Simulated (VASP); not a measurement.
# AgB2 (P6/mmm) in VASP: single point with PBE

Aim: the single point of AgB2 with PBE.

All numbers are computed with VASP 6.6.1; they aren't measurements. Logs are shortened: lines on timing, memory, paths and dates and some standing lists are left out, and cuts for length are marked.

### Step 1. The structure

The structure is hexagonal, space group P6/mmm (No. 191). The conventional cell has a = 3.000 Å, b = 3.000 Å, c = 3.240 Å, α = 90.00°, β = 90.00°, γ = 120.00°. Around Ag (site symmetry 6/mmm) lie 12 B at 2.37 Å. B (site symmetry -6m2) has 3 B at 1.73 Å as nearest neighbours.

### Step 2. Single point, PBE

The input, INCAR:

```
PREC = Accurate
ENCUT = 520
EDIFF = 1E-6
ISMEAR = -1
SIGMA = 0.05
LREAL = False
LASPH = True
NELM = 100
ALGO = Fast
ISIF = 2
LWAVE = False
LCHARG = True
GGA = PE
LELF = True
LVHAR = True
NBANDS = 16
```

The input, KPOINTS:

```
regular mesh
0
Gamma
  10 10 8
```

The input, POSCAR:

```
AgB2
1.0
    3.0000000000      0.0000000000      0.0000000000
   -1.5000000000      2.5980762100      0.0000000000
    0.0000000000      0.0000000000      3.2400000000
Ag B
1 2
Direct
    0.0000000000      0.0000000000      0.0000000000
    0.3333333300      0.6666666700      0.5000000000
    0.6666666700      0.3333333300      0.5000000000
```

Potentials or basis: VASP PAW PBE potentials, release 64 (Ag, B).

Launch:

```console
cat potpaw_PBE.64/Ag/POTCAR potpaw_PBE.64/B/POTCAR > POTCAR
mpirun -np 1 vasp_std > vasp.out
```

OUTCAR:

```text
PREC = Accurate
   ENCUT = 520
   EDIFF = 1E-6
   ISMEAR = -1
   LREAL = False
   LASPH = True
   NELM = 100
   ISIF = 2
   GGA = PE

 ion  position               nearest neighbor table
   1  0.000  0.000  0.000-   2 2.37   3 2.37   2 2.37   3 2.37   2 2.37   2 2.37   3 2.37   3 2.37
                             3 2.37   3 2.37   2 2.37   2 2.37
   2  0.333  0.667  0.500-   3 1.73   3 1.73   3 1.73   1 2.37   1 2.37   1 2.37   1 2.37   1 2.37
                             1 2.37
   3  0.667  0.333  0.500-   2 1.73   2 1.73   2 1.73   1 2.37   1 2.37   1 2.37   1 2.37   1 2.37
                             1 2.37

  LATTYP: Found a hexagonal cell.
 ALAT       =     3.0000000000
 C/A-ratio  =     1.0800000000

  Lattice vectors:

 A1 = (   3.0000000000,   0.0000000000,   0.0000000000)
 A2 = (  -1.5000000000,   2.5980762100,   0.0000000000)
 A3 = (   0.0000000000,   0.0000000000,   3.2400000000)

Analysis of symmetry for initial positions (statically):
=====================================================================
 Subroutine PRICEL returns:
 Original cell was already a primitive cell.

 Routine SETGRP: Setting up the symmetry group for a
 hexagonal supercell.

 Subroutine GETGRP returns: Found 24 space group operations
 (whereof 24 operations were pure point group operations)
 out of a pool of 24 trial point group operations.

The static configuration has the point symmetry D_6h.

Analysis of symmetry for dynamics (positions and initial velocities):
=====================================================================
 Subroutine PRICEL returns:
 Original cell was already a primitive cell.

 Routine SETGRP: Setting up the symmetry group for a
 hexagonal supercell.

 Subroutine GETGRP returns: Found 24 space group operations
 (whereof 24 operations were pure point group operations)
 out of a pool of 24 trial point group operations.

The dynamic configuration has the point symmetry D_6h.

 Subroutine INISYM returns: Found 24 space group operations
 (whereof 24 operations are pure point group operations),
 and found     1 'primitive' translations

----------------------------------------------------------------------------------------

                                     Primitive cell

  volume of cell :      25.2533

  direct lattice vectors                    reciprocal lattice vectors
     3.000000000  0.000000000  0.000000000     0.333333333  0.192450090  0.000000000
    -1.500000000  2.598076210  0.000000000     0.000000000  0.384900180  0.000000000
     0.000000000  0.000000000  3.240000000     0.000000000  0.000000000  0.308641975

  length of vectors
     3.000000000  2.999999999  3.240000000     0.384900180  0.384900180  0.308641975

  position of ions in fractional coordinates (direct lattice)
     0.000000000  0.000000000  0.000000000
     0.333333330  0.666666670  0.500000000
     0.666666670  0.333333330  0.500000000

  ion indices of the primitive-cell ions
   primitive index   ion index
                 1           1
                 2           2
                 3           3

----------------------------------------------------------------------------------------

 KPOINTS: regular mesh

Automatic generation of k-mesh.
 Grid dimensions read from file:
 generate k-points for:   10   10    8

 Generating k-lattice:

  Cartesian coordinates                     Fractional coordinates (reciprocal lattice)
     0.033333333  0.019245009  0.000000000     0.100000000  0.000000000  0.000000000
     0.000000000  0.038490018  0.000000000     0.000000000  0.100000000  0.000000000
     0.000000000  0.000000000  0.038580247     0.000000000  0.000000000  0.125000000

  Length of vectors
     0.038490018  0.038490018  0.038580247

  Shift w.r.t. Gamma in fractional coordinates (k-lattice)
     0.000000000  0.000000000  0.000000000

 Subroutine IBZKPT returns following result:
 ===========================================

 Found     70 irreducible k-points:

 Following reciprocal coordinates:
            Coordinates               Weight
  0.000000  0.000000  0.000000      1.000000
  0.100000  0.000000  0.000000      6.000000
  0.200000  0.000000  0.000000      6.000000
  0.300000  0.000000  0.000000      6.000000
  0.400000  0.000000  0.000000      6.000000
  0.500000  0.000000  0.000000      3.000000
[... 16 lines left out ...]
  0.300000  0.100000  0.125000     24.000000
  0.400000  0.100000  0.125000     24.000000
 [... further k-points ...]
   k-points           NKPTS =     70   k-points in BZ     NKDIM =     70   number of bands    NBANDS=     16
   number of dos      NEDOS =    301   number of ions     NIONS =      3
   total plane-waves  NPLWV =  13824
   dimension x,y,z NGX =    24 NGY =   24 NGZ =   24
   dimension x,y,z NGXF=    48 NGYF=   48 NGZF=   48
   ions per type =               1   2
   NGX,Y,Z   is equivalent  to a cutoff of  13.30, 13.30, 12.31 a.u.
   NGXF,Y,Z  is equivalent  to a cutoff of  26.60, 26.60, 24.63 a.u.
 SYSTEM =  unknown system
   PREC   = accura    normal or accurate (medium, high low for compatibility)
   ISTART =      0    job   : 0-new  1-cont  2-samecut
   ICHARG =      2    charge: 1-file 2-atom 10-const
   ISPIN  =      1    spin polarized calculation?
   LNONCOLLINEAR =      F non collinear calculations
   LSORBIT =      F    spin-orbit coupling
   LASPH  =      T    aspherical Exc in radial PAW
   ENCUT  =  520.0 eV  38.22 Ry    6.18 a.u.   5.58  5.58  6.02*2*pi/ulx,y,z
   NELM   =    100;   NELMIN=  2; NELMDL= -5     # of ELM steps
   EDIFF  = 0.1E-05   stopping-criterion for ELM
   LREAL  =      F    real-space projection
   EDIFFG = 0.1E-04   stopping-criterion for IOM
   NSW    =      0    number of steps for IOM
   IBRION =     -1    ionic relax: 0-MD 1-quasi-New 2-CG
   NFREE  =      0    steps in history (QN), initial steepest desc. (CG)
   ISIF   =      2    stress and relaxation
   ISYM   =      2    0-nonsym 1-usesym 2-fastsym
   POTIM  = 0.5000    time-step for ionic-motion
   TEBEG  =    0.0;   TEEND  =   0.0 temperature during run
   PSTRESS=    0.0 pullay stress
   NELECT =      17.0000    total number of electrons
   NUPDOWN=      -1.0000    fix difference up-down
   EMIN   =  10.00;   EMAX   =-10.00  energy-range for DOS
   EFERMI =   0.00;   METHOD = LEGACY
   ISMEAR =    -1;   SIGMA  =   0.05  broadening in eV -4-tet -1-fermi 0-gaus
   EFERMI_NEDOS =   21; number of points for ismear=-14 and -15
   IALGO  =     68    algorithm
   IMIX   =      4    mixing-type and parameters
     AMIX     =   0.40;   BMIX     =  1.00
     AMIX_MAG =   1.60;   BMIX_MAG =  1.00
  volume/ion in A,a.u.               =       8.42        56.81
  Fermi-wavevector in a.u.,A,eV,Ry     =   1.434779  2.711340 28.008838  2.058592
  Thomas-Fermi vector in A             =   2.554150
   LORBIT       =      0    0 simple, 1 ext, 2 COOP (PROOUT), +10 PAW based schemes
   GGA     = PE    functional components
   LHFCALC =     F    Hartree Fock is set to
   AEXX    =    0.0000 exact exchange contribution
   IVDW    =     0    specifies the selected vdW correction
   LEPSILON=     F    determine dielectric tensor
   LRPA    =     F    only Hartree local field effects (RPA)
 non-spin polarized calculation
 RMM-DIIS sequential band-by-band and
  energy-cutoff  :      520.00
  volume of cell :       25.25
 maximum number of plane-waves:       698
 NGX is ok and might be reduce to    24
   NGX = 11   NGY = 11   NGZ = 13

 number of electron      16.9999992 magnetization

 Free energy of the ion-electron system (eV)
  ---------------------------------------------------
  ext. energy  EPLUGINS =         0.00000000
  ---------------------------------------------------
  free energy    TOTEN  =       -13.26217939 eV

  energy without entropy =      -13.24938663  energy(sigma->0) =      -13.25578301

 E-fermi :  10.7173     XC(G=0): -13.3002

 val. band max:       10.7061690527   @ k =   0.3000   0.3000   0.3750
 cond. band min:      10.7181442542   @ k =   0.2000   0.0000   0.3750
 fundamental gap:      0.0119752014
 Fermi energy:        10.7172734524

 k-point     1 :       0.0000    0.0000    0.0000
  band No.  band energies     occupation
      1      -3.6665      2.00000
      2       3.5840      2.00000
      3       4.0956      2.00000
      4       4.0956      2.00000
      5       5.6631      2.00000
      6       5.6631      2.00000
[... 8 lines left out ...]
     15      27.5510      0.00000
     16      29.7252      0.00000

 k-point     2 :       0.1000    0.0000    0.0000
  band No.  band energies     occupation
      1      -3.4723      2.00000
      2       3.6694      2.00000
      3       3.9316      2.00000
      4       4.2250      2.00000
      5       5.1568      2.00000
      6       5.6338      2.00000
[... 8 lines left out ...]
     15      27.9647      0.00000
     16      29.8893      0.00000

 k-point     3 :       0.2000    0.0000    0.0000
  band No.  band energies     occupation
      1      -2.9034      2.00000
      2       3.4812      2.00000
      3       3.8602      2.00000
      4       4.4278      2.00000
      5       4.5939      2.00000
      6       5.5577      2.00000
[... 8 lines left out ...]
     15      28.5095      0.00000
     16      30.3194      0.00000

 k-point     4 :       0.3000    0.0000    0.0000
  band No.  band energies     occupation
      1      -2.0012      2.00000
      2       2.8185      2.00000
      3       3.8700      2.00000
      4       3.9101      2.00000
      5       5.1461      2.00000
      6       5.4655      2.00000
[... 8 lines left out ...]
     15      27.7119      0.00000
     16      28.3047      0.00000

 k-point     5 :       0.4000    0.0000    0.0000
  band No.  band energies     occupation
      1      -0.8464      2.00000
      2       1.8702      2.00000
      3       3.5338      2.00000
      4       3.6989      2.00000
      5       5.3922      2.00000
      6       5.7810      2.00000
[... 8 lines left out ...]
     15      26.6035      0.00000
     16      28.0309      0.00000

 k-point     6 :       0.5000    0.0000    0.0000
  band No.  band energies     occupation
      1       0.1602      2.00000
      2       0.9196      2.00000
      3       3.4223      2.00000
      4       3.5634      2.00000
      5       5.3645      2.00000
      6       6.1842      2.00000
[... 8 lines left out ...]
     15      26.8041      0.00000
     16      28.6806      0.00000

 k-point     7 :       0.1000    0.1000    0.0000
  band No.  band energies     occupation
      1      -3.0906      2.00000
      2       3.6358      2.00000
      3       3.8078      2.00000
      4       4.4669      2.00000
      5       4.6247      2.00000
      6       5.5607      2.00000
[... 8 lines left out ...]
     15      28.4759      0.00000
     16      29.5762      0.00000

 k-point     8 :       0.2000    0.1000    0.0000
  band No.  band energies     occupation
      1      -2.3528      2.00000
      2       3.1266      2.00000
      3       3.9352      2.00000
      4       4.0844      2.00000
      5       4.8943      2.00000
      6       5.4261      2.00000
[... 8 lines left out ...]
     15      27.8095      0.00000
     16      28.0586      0.00000

 k-point     9 :       0.3000    0.1000    0.0000
  band No.  band energies     occupation
      1      -1.3148      2.00000
      2       2.4054      2.00000
      3       3.7075      2.00000
      4       3.7803      2.00000
      5       5.2873      2.00000
      6       5.4537      2.00000
[... 8 lines left out ...]
     15      26.2261      0.00000
     16      27.0325      0.00000
[... 172 lines left out ...]
 k-point    19 :       0.4000    0.0000    0.1250
  band No.  band energies     occupation
      1      -0.7321      2.00000
      2       1.7379      2.00000
      3       3.6850      2.00000
      4       3.9063      2.00000
      5       4.8861      2.00000
      6       5.9222      2.00000
[... 8 lines left out ...]
     15      25.8459      0.00000
     16      26.1415      0.00000

 k-point    20 :       0.5000    0.0000    0.1250
  band No.  band energies     occupation
      1       0.3723      2.00000
      2       0.6816      2.00000
      3       3.6053      2.00000
      4       3.8160      2.00000
      5       4.8534      2.00000
      6       6.1927      2.00000
[... 8 lines left out ...]
     15      25.9440      0.00000
     16      26.6981      0.00000

 k-point    21 :       0.1000    0.1000    0.1250
  band No.  band energies     occupation
      1      -2.9021      2.00000
      2       3.6644      2.00000
      3       3.7021      2.00000
      4       4.3682      2.00000
      5       4.7236      2.00000
      6       5.3873      2.00000
[... 8 lines left out ...]
     15      27.6393      0.00000
     16      28.4717      0.00000

 k-point    22 :       0.2000    0.1000    0.1250
  band No.  band energies     occupation
      1      -2.1878      2.00000
      2       3.1314      2.00000
      3       3.8309      2.00000
      4       4.0272      2.00000
      5       4.9694      2.00000
      6       5.2748      2.00000
[... 8 lines left out ...]
     15      25.4876      0.00000
     16      28.5541      0.00000

 k-point    23 :       0.3000    0.1000    0.1250
  band No.  band energies     occupation
      1      -1.1878      2.00000
      2       2.3185      2.00000
      3       3.6755      2.00000
      4       3.9561      2.00000
      5       4.8493      2.00000
      6       5.6846      2.00000
[... 8 lines left out ...]
     15      24.1467      0.00000
     16      27.7570      0.00000

 k-point    24 :       0.4000    0.1000    0.1250
  band No.  band energies     occupation
      1      -0.0013      2.00000
      2       1.2539      2.00000
      3       3.5416      2.00000
      4       3.8601      2.00000
      5       4.6929      2.00000
      6       6.1368      2.00000
[... 8 lines left out ...]
     15      25.6522      0.00000
     16      28.8665      0.00000

 [... further k-points ...]
[... 5 lines left out ...]
  --------------------------------------------------------------------------------------
  -------------------------------------------------------------------------------------
  Total        6.7373334      6.7373334     12.1328386      0.0000000      0.0000000      0.0000000
  in kB      427.4452259    427.4452254    769.7591368      0.0000000      0.0000000      0.0000000
  external PRESSURE =     541.5498627 kB  Pullay stress =       0.0000000 kB

 VOLUME and BASIS-vectors are now :
 -----------------------------------------------------------------------------
  energy-cutoff  :      520.00
  volume of cell :       25.25
      direct lattice vectors                 reciprocal lattice vectors
     3.000000000  0.000000000  0.000000000     0.333333333  0.192450090  0.000000000
    -1.500000000  2.598076210  0.000000000     0.000000000  0.384900180  0.000000000
     0.000000000  0.000000000  3.240000000     0.000000000  0.000000000  0.308641975

 POSITION                                       TOTAL-FORCE (eV/Angst)
 -----------------------------------------------------------------------------------
      0.00000      0.00000      0.00000        -0.000000      0.000000     -0.000000
     -0.00000      1.73205      1.62000         0.000000      0.000000     -0.000000
      1.50000      0.86603      1.62000        -0.000000     -0.000000      0.000000
 -----------------------------------------------------------------------------------
    total drift:                                0.000000     -0.000000     -0.000000

  FREE ENERGIE OF THE ION-ELECTRON SYSTEM (eV)
  ---------------------------------------------------
  free  energy   TOTEN  =       -13.2621793906 eV

  energy  without entropy=      -13.2493866271  energy(sigma->0) =      -13.25578301
```

Run time: 18 s. Hardware: 1 thread of Intel Xeon Platinum 8488C (Sapphire Rapids), shared host; peak memory 0.15 GiB.

Results:

```
Free energy            : -13.2622 eV
Pressure               : 54.2 GPa
Band gap on the k mesh : none (metal or under the smearing width)
```

Levels at points of the mesh, in eV from the Fermi level:
```tsv
k point	band 6	band 7	band 8	band 9	band 10	band 11	band 12	band 13
(0.00, 0.00, 0.00)	-5.05	-3.23	1.07	1.07	5.62	5.62	5.72	7.20
(0.50, 0.00, 0.00)	-4.53	-3.34	-3.28	2.92	4.31	6.15	6.40	10.36
(0.00, 0.00, 0.50)	-5.79	-4.78	-0.25	-0.25	6.68	9.12	9.12	10.33
(0.50, 0.00, 0.50)	-4.50	-4.47	-1.32	0.41	0.93	5.32	9.52	10.50
```

Caveat: the pressure on the cell as given is tens of GPa.
